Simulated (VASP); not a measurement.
# CuPd (Pm-3m) in VASP: notebook, part 2 of 3

VASP 6.6.1. The steps go on from the part before.

**3. Electric field gradients, PBEsol (volume scaled by 0.99, crystal datasets)**

Contents of INCAR:

```
SYSTEM = CuPd
ALGO = Normal
EDIFF = 1E-8
ENCUT = 520
GGA = PS
ISIF = 2
ISMEAR = -1
LASPH = .True.
LCHARG = .False.
LEFG = .True.
LREAL = .False.
LWAVE = .False.
NBANDS = 18
NELM = 60
PREC = Accurate
SIGMA = 0.05
```

Contents of KPOINTS:

```
k-points
0
Gamma
  14 14 14
  0 0 0
```

Contents of POSCAR:

```
CuPd
1.0
    2.9780066143      0.0000000000      0.0000000000
    0.0000000000      2.9780066143      0.0000000000
    0.0000000000      0.0000000000      2.9780066143
Cu Pd
1 1
Direct
    0.0000000000      0.0000000000      0.0000000000
    0.5000000000      0.5000000000      0.5000000000
```

Potentials or basis: VASP PAW PBE potentials, release 64 (Cu, Pd).

The run is started by

```bash
cat potpaw_PBE.64/Cu/POTCAR potpaw_PBE.64/Pd/POTCAR > POTCAR
mpirun -np 1 vasp_std > vasp.out
```

OUTCAR:

```text
SYSTEM = CuPd
   EDIFF = 1E-8
   ENCUT = 520
   GGA = PS
   ISIF = 2
   ISMEAR = -1
   LASPH = .True.
   LREAL = .False.
   NELM = 60
   PREC = Accurate

 ion  position               nearest neighbor table
   1  0.000  0.000  0.000-   2 2.58   2 2.58   2 2.58   2 2.58   2 2.58   2 2.58   2 2.58   2 2.58

   2  0.500  0.500  0.500-   1 2.58   1 2.58   1 2.58   1 2.58   1 2.58   1 2.58   1 2.58   1 2.58

  LATTYP: Found a simple cubic cell.
 ALAT       =     2.9780066143

  Lattice vectors:

 A1 = (   2.9780066143,   0.0000000000,   0.0000000000)
 A2 = (   0.0000000000,   2.9780066143,   0.0000000000)
 A3 = (   0.0000000000,   0.0000000000,   2.9780066143)

Analysis of symmetry for initial positions (statically):
=====================================================================
 Subroutine PRICEL returns:
 Original cell was already a primitive cell.

 Routine SETGRP: Setting up the symmetry group for a
 simple cubic supercell.

 Subroutine GETGRP returns: Found 48 space group operations
 (whereof 48 operations were pure point group operations)
 out of a pool of 48 trial point group operations.

The static configuration has the point symmetry O_h .

Analysis of symmetry for dynamics (positions and initial velocities):
=====================================================================
 Subroutine PRICEL returns:
 Original cell was already a primitive cell.

 Routine SETGRP: Setting up the symmetry group for a
 simple cubic supercell.

 Subroutine GETGRP returns: Found 48 space group operations
 (whereof 48 operations were pure point group operations)
 out of a pool of 48 trial point group operations.

The dynamic configuration has the point symmetry O_h .

 Subroutine INISYM returns: Found 48 space group operations
 (whereof 48 operations are pure point group operations),
 and found     1 'primitive' translations

----------------------------------------------------------------------------------------

                                     Primitive cell

  volume of cell :      26.4105

  direct lattice vectors                    reciprocal lattice vectors
     2.978006614  0.000000000  0.000000000     0.335795090  0.000000000  0.000000000
     0.000000000  2.978006614  0.000000000     0.000000000  0.335795090  0.000000000
     0.000000000  0.000000000  2.978006614     0.000000000  0.000000000  0.335795090

  length of vectors
     2.978006614  2.978006614  2.978006614     0.335795090  0.335795090  0.335795090

  position of ions in fractional coordinates (direct lattice)
     0.000000000  0.000000000  0.000000000
     0.500000000  0.500000000  0.500000000

  ion indices of the primitive-cell ions
   primitive index   ion index
                 1           1
                 2           2

----------------------------------------------------------------------------------------

 KPOINTS: k-points

[... 67 lines left out ...]
   EDIFF  = 0.1E-07   stopping-criterion for ELM
   LREAL  =      F    real-space projection
   EDIFFG = 0.1E-06   stopping-criterion for IOM
   NSW    =      0    number of steps for IOM
   IBRION =     -1    ionic relax: 0-MD 1-quasi-New 2-CG
   NFREE  =      0    steps in history (QN), initial steepest desc. (CG)
   ISIF   =      2    stress and relaxation
   ISYM   =      2    0-nonsym 1-usesym 2-fastsym
   POTIM  = 0.5000    time-step for ionic-motion
   TEBEG  =    0.0;   TEEND  =   0.0 temperature during run
   PSTRESS=    0.0 pullay stress
   NELECT =      21.0000    total number of electrons
   NUPDOWN=      -1.0000    fix difference up-down
   EMIN   =  10.00;   EMAX   =-10.00  energy-range for DOS
   EFERMI =   0.00;   METHOD = LEGACY
   ISMEAR =    -1;   SIGMA  =   0.05  broadening in eV -4-tet -1-fermi 0-gaus
   EFERMI_NEDOS =   21; number of points for ismear=-14 and -15
   IALGO  =     38    algorithm
   IMIX   =      4    mixing-type and parameters
     AMIX     =   0.40;   BMIX     =  1.00
     AMIX_MAG =   1.60;   BMIX_MAG =  1.00
  volume/ion in A,a.u.               =      13.21        89.11
  Fermi-wavevector in a.u.,A,eV,Ry     =   1.516662  2.866076 31.297006  2.300265
  Thomas-Fermi vector in A             =   2.626022
   LORBIT       =      0    0 simple, 1 ext, 2 COOP (PROOUT), +10 PAW based schemes
   GGA     = PS    functional components
   LHFCALC =     F    Hartree Fock is set to
   AEXX    =    0.0000 exact exchange contribution
   IVDW    =     0    specifies the selected vdW correction
   LEPSILON=     F    determine dielectric tensor
   LRPA    =     F    only Hartree local field effects (RPA)
 non-spin polarized calculation
  energy-cutoff  :      520.00
  volume of cell :       26.41
 maximum number of plane-waves:       739
 NGX is ok and might be reduce to    24
   NGX = 11   NGY = 11   NGZ = 11

 number of electron      21.0000026 magnetization

 Free energy of the ion-electron system (eV)
  ---------------------------------------------------
  ext. energy  EPLUGINS =         0.00000000
  ---------------------------------------------------
  free energy    TOTEN  =       -10.49623605 eV

  energy without entropy =      -10.48333489  energy(sigma->0) =      -10.48978547

 E-fermi :   8.3126     XC(G=0): -13.1891

 val. band max:        8.2942770863   @ k =   0.5000   0.4286   0.0000
 cond. band min:       8.3147449241   @ k =   0.3571   0.3571   0.0000
 fundamental gap:      0.0204678378
 Fermi energy:         8.3126417479

 k-point     1 :       0.0000    0.0000    0.0000
  band No.  band energies     occupation
      1       0.4433      2.00000
      2       3.7441      2.00000
      3       3.7441      2.00000
      4       5.8645      2.00000
      5       5.8645      2.00000
      6       5.8645      2.00000
[... 481 lines left out ...]
      5       5.9264      2.00000
      6       5.9369      2.00000
[... 10 lines left out ...]
     17      27.3011      0.00000
     18      27.9349      0.00000

 [... further k-points ...]
[... 5 lines left out ...]
  --------------------------------------------------------------------------------------
  -------------------------------------------------------------------------------------
  Total       -0.4475174     -0.4475174     -0.4475174     -0.0000000     -0.0000000     -0.0000000
  in kB      -27.1483550    -27.1483550    -27.1483550     -0.0000000     -0.0000000     -0.0000000
  external PRESSURE =     -27.1483550 kB  Pullay stress =       0.0000000 kB

 VOLUME and BASIS-vectors are now :
 -----------------------------------------------------------------------------
  energy-cutoff  :      520.00
  volume of cell :       26.41
      direct lattice vectors                 reciprocal lattice vectors
     2.978006614  0.000000000  0.000000000     0.335795090  0.000000000  0.000000000
     0.000000000  2.978006614  0.000000000     0.000000000  0.335795090  0.000000000
     0.000000000  0.000000000  2.978006614     0.000000000  0.000000000  0.335795090

 POSITION                                       TOTAL-FORCE (eV/Angst)
 -----------------------------------------------------------------------------------
      0.00000      0.00000      0.00000         0.000000      0.000000      0.000000
      1.48900      1.48900      1.48900         0.000000      0.000000      0.000000
 -----------------------------------------------------------------------------------
    total drift:                                0.000000      0.000000     -0.000000

  FREE ENERGIE OF THE ION-ELECTRON SYSTEM (eV)
  ---------------------------------------------------
  free  energy   TOTEN  =       -10.4962360484 eV

  energy  without entropy=      -10.4833348891  energy(sigma->0) =      -10.48978547

 Electric field gradients (V/A^2)
---------------------------------------------------------------------
 ion       V_xx      V_yy      V_zz      V_xy      V_xz      V_yz
---------------------------------------------------------------------
   1      -0.000    -0.000    -0.000    -0.000     0.000     0.000
   2       0.000     0.000     0.000    -0.000     0.000    -0.000
---------------------------------------------------------------------

 Electric field gradients after diagonalization (V/A^2)
 (convention: |V_zz| > |V_xx| > |V_yy|)
----------------------------------------------------------------------
 ion       V_xx      V_yy      V_zz     asymmetry (V_yy - V_xx)/ V_zz
----------------------------------------------------------------------
   1      -0.000    -0.000    -0.000      -0.208
   2       0.000     0.000     0.000      -0.580
----------------------------------------------------------------------

           NMR quadrupolar parameters

 Cq : quadrupolar parameter    Cq=e*Q*V_zz/h
 eta: asymmetry parameters     (V_yy - V_xx)/ V_zz
 Q  : nuclear electric quadrupole moment in mb (millibarn)
----------------------------------------------------------------------
 ion       Cq(MHz)       eta       Q (mb)
----------------------------------------------------------------------
   1      -0.000      -0.208       1.000
   2       0.000      -0.580       1.000
----------------------------------------------------------------------
```

It took 19 s on 1 thread of Intel Xeon 6975P-C (Granite Rapids), shared host; peak memory 0.18 GiB.

Results:

- Free energy: -10.4962 eV
- Pressure: -2.7 GPa
- Band gap on the k mesh: none (metal or under the smearing width)

Levels at points of the mesh, in eV from the Fermi level:
```tsv
k point	band 8	band 9	band 10	band 11	band 12	band 13	band 14	band 15
(0.00, 0.00, 0.00)	-1.10	-0.11	-0.11	-0.11	8.96	8.96	8.96	16.09
(0.50, 0.00, 0.00)	-1.98	-1.61	-1.01	-0.60	1.13	14.65	16.02	16.02
(0.50, 0.50, 0.00)	-0.23	0.04	0.04	0.81	0.81	6.86	6.93	15.57
(0.50, 0.50, 0.50)	-1.23	-0.17	-0.17	6.44	7.95	7.95	7.95	9.39
```

Electric field gradients, principal values (V/Å²):
| atom | Vxx | Vyy | Vzz |
| --- | --- | --- | --- |
| 1 Cu | 0.000 | 0.000 | 0.000 |
| 2 Pd | 0.000 | 0.000 | 0.000 |

Caveat: the PAW data sets were made with another functional, which shifts forces and pressure a little.

**4. Electric field gradients, PBEsol**

Contents of INCAR:

```
SYSTEM = CuPd
ALGO = Normal ; EDIFF = 1E-8
ENCUT = 520 ; GGA = PS
ISIF = 2 ; ISMEAR = -1
LASPH = .TRUE. ; LCHARG = .FALSE.
LEFG = .TRUE. ; LREAL = .FALSE.
LWAVE = .FALSE. ; NBANDS = 18
NELM = 60 ; PREC = Accurate
SIGMA = 0.05
```

Contents of KPOINTS:

```
k-points
0
G
  14 14 14
  0 0 0
```

Contents of POSCAR:

```
CuPd
1.0
    2.9880000000      0.0000000000      0.0000000000
    0.0000000000      2.9880000000      0.0000000000
    0.0000000000      0.0000000000      2.9880000000
Cu Pd
1 1
Direct
    0.0000000000      0.0000000000      0.0000000000
    0.5000000000      0.5000000000      0.5000000000
```

Potentials or basis: VASP PAW PBE potentials, release 64 (Cu, Pd).

The run is started by

```bash
cat potpaw_PBE.64/Cu/POTCAR potpaw_PBE.64/Pd/POTCAR > POTCAR
mpirun -np 1 vasp_std > vasp.out
```

OUTCAR:

```text
SYSTEM = CuPd
   EDIFF = 1E-8
   ENCUT = 520
   GGA = PS
   ISIF = 2
   ISMEAR = -1
   LASPH = .TRUE.
   LREAL = .FALSE.
   NELM = 60
   PREC = Accurate

 ion  position               nearest neighbor table
   1  0.000  0.000  0.000-   2 2.59   2 2.59   2 2.59   2 2.59   2 2.59   2 2.59   2 2.59   2 2.59

   2  0.500  0.500  0.500-   1 2.59   1 2.59   1 2.59   1 2.59   1 2.59   1 2.59   1 2.59   1 2.59

  LATTYP: Found a simple cubic cell.
 ALAT       =     2.9880000000

  Lattice vectors:

 A1 = (   2.9880000000,   0.0000000000,   0.0000000000)
 A2 = (   0.0000000000,   2.9880000000,   0.0000000000)
 A3 = (   0.0000000000,   0.0000000000,   2.9880000000)

Analysis of symmetry for initial positions (statically):
=====================================================================
 Subroutine PRICEL returns:
 Original cell was already a primitive cell.

 Routine SETGRP: Setting up the symmetry group for a
 simple cubic supercell.

 Subroutine GETGRP returns: Found 48 space group operations
[... 694 lines left out ...]
     2.988000000  0.000000000  0.000000000     0.334672021  0.000000000  0.000000000
     0.000000000  2.988000000  0.000000000     0.000000000  0.334672021  0.000000000
     0.000000000  0.000000000  2.988000000     0.000000000  0.000000000  0.334672021

 POSITION                                       TOTAL-FORCE (eV/Angst)
 -----------------------------------------------------------------------------------
      0.00000      0.00000      0.00000         0.000000      0.000000      0.000000
      1.49400      1.49400      1.49400         0.000000      0.000000      0.000000
 -----------------------------------------------------------------------------------
    total drift:                                0.000000      0.000000     -0.000000

  FREE ENERGIE OF THE ION-ELECTRON SYSTEM (eV)
  ---------------------------------------------------
  free  energy   TOTEN  =       -10.4904955705 eV

  energy  without entropy=      -10.4776080801  energy(sigma->0) =      -10.48405183

 Electric field gradients (V/A^2)
---------------------------------------------------------------------
 ion       V_xx      V_yy      V_zz      V_xy      V_xz      V_yz
---------------------------------------------------------------------
   1       0.000     0.000     0.000     0.000    -0.000     0.000
   2       0.000     0.000    -0.000    -0.000    -0.000     0.000
---------------------------------------------------------------------

 Electric field gradients after diagonalization (V/A^2)
 (convention: |V_zz| > |V_xx| > |V_yy|)
----------------------------------------------------------------------
 ion       V_xx      V_yy      V_zz     asymmetry (V_yy - V_xx)/ V_zz
----------------------------------------------------------------------
   1       0.000     0.000     0.000      -0.359
   2       0.000     0.000    -0.000       0.223
----------------------------------------------------------------------

           NMR quadrupolar parameters

 Cq : quadrupolar parameter    Cq=e*Q*V_zz/h
 eta: asymmetry parameters     (V_yy - V_xx)/ V_zz
 Q  : nuclear electric quadrupole moment in mb (millibarn)
----------------------------------------------------------------------
 ion       Cq(MHz)       eta       Q (mb)
----------------------------------------------------------------------
   1       0.000      -0.359       1.000
   2      -0.000       0.223       1.000
----------------------------------------------------------------------
```

OSZICAR:

```text
N       E                     dE             d eps       ncg     rms          rms(c)
DAV:   1     0.116831048990E+03    0.11683E+03   -0.10363E+04  4664   0.165E+03
DAV:   2    -0.743741248925E+01   -0.12427E+03   -0.11598E+03  4368   0.283E+02
DAV:   3    -0.120163000493E+02   -0.45789E+01   -0.44453E+01  4944   0.644E+01
DAV:   4    -0.120922301117E+02   -0.75930E-01   -0.75853E-01  5570   0.670E+00
DAV:   5    -0.120945076017E+02   -0.22775E-02   -0.22774E-02  5758   0.121E+00    0.135E+01
DAV:   6    -0.132697474812E+02   -0.11752E+01   -0.27429E+01  4600   0.169E+02    0.107E+01
DAV:   7    -0.105362705876E+02    0.27335E+01   -0.56150E+00  5540   0.872E+01    0.239E+00
DAV:   8    -0.104986478900E+02    0.37623E-01   -0.38784E-01  5832   0.120E+01    0.164E+00
DAV:   9    -0.104934177226E+02    0.52302E-02   -0.12157E-02  6600   0.234E+00    0.495E-01
DAV:  10    -0.104908494777E+02    0.25682E-02   -0.15910E-02  4898   0.545E+00    0.165E-01
DAV:  11    -0.104905746480E+02    0.27483E-03   -0.71003E-04  6436   0.829E-01    0.746E-02
DAV:  12    -0.104905042989E+02    0.70349E-04   -0.10534E-04  6252   0.439E-01    0.275E-02
DAV:  13    -0.104904955345E+02    0.87644E-05   -0.37631E-05  6554   0.211E-01    0.337E-03
DAV:  14    -0.104904955418E+02   -0.72478E-08   -0.15125E-06  6116   0.137E-02    0.112E-03
DAV:  15    -0.104904955692E+02   -0.27399E-07   -0.49400E-08  5094   0.791E-03    0.402E-04
DAV:  16    -0.104904955705E+02   -0.13470E-08   -0.14466E-08  2576   0.421E-03
   1 F= -.10490496E+02 E0= -.10484052E+02  d E =-.128875E-01
```

stdout:

```text
POSCAR found type information on POSCAR CuPd
 POSCAR found :  2 types and       2 ions
 scaLAPACK will be used
 -----------------------------------------------------------------------------
|                                                                             |
|                                                                             |
|     You enforced a specific xc type in the INCAR file but a different       |
|     I HOPE YOU KNOW WHAT YOU ARE DOING!                                     |
|                                                                             |
 -----------------------------------------------------------------------------

 LDA part: xc-table for (Slater+PW92), standard interpolation
 POSCAR, INCAR and KPOINTS ok, starting setup
 FFT: planning ... GRIDC
 FFT: planning ... GRID_SOFT
 FFT: planning ... GRID
 WAVECAR not read
 entering main loop
ion   1

ion   2
```

It took 19 s on 1 thread of Intel Xeon 6975P-C (Granite Rapids), shared host; peak memory 0.18 GiB.

What came out:

| Property | Result |
| --- | --- |
| Free energy | -10.4905 eV |
| Pressure | -4.4 GPa |
| Band gap on the k mesh | none (metal or under the smearing width) |

Electric field gradients, principal values (V/Å²):
```tsv
atom	Vxx	Vyy	Vzz
1 Cu	0.000	0.000	0.000
2 Pd	0.000	0.000	0.000
```

Caveat: the PAW data sets were made with another functional, which shifts forces and pressure a little.

(Continued in part 3 of 3.)
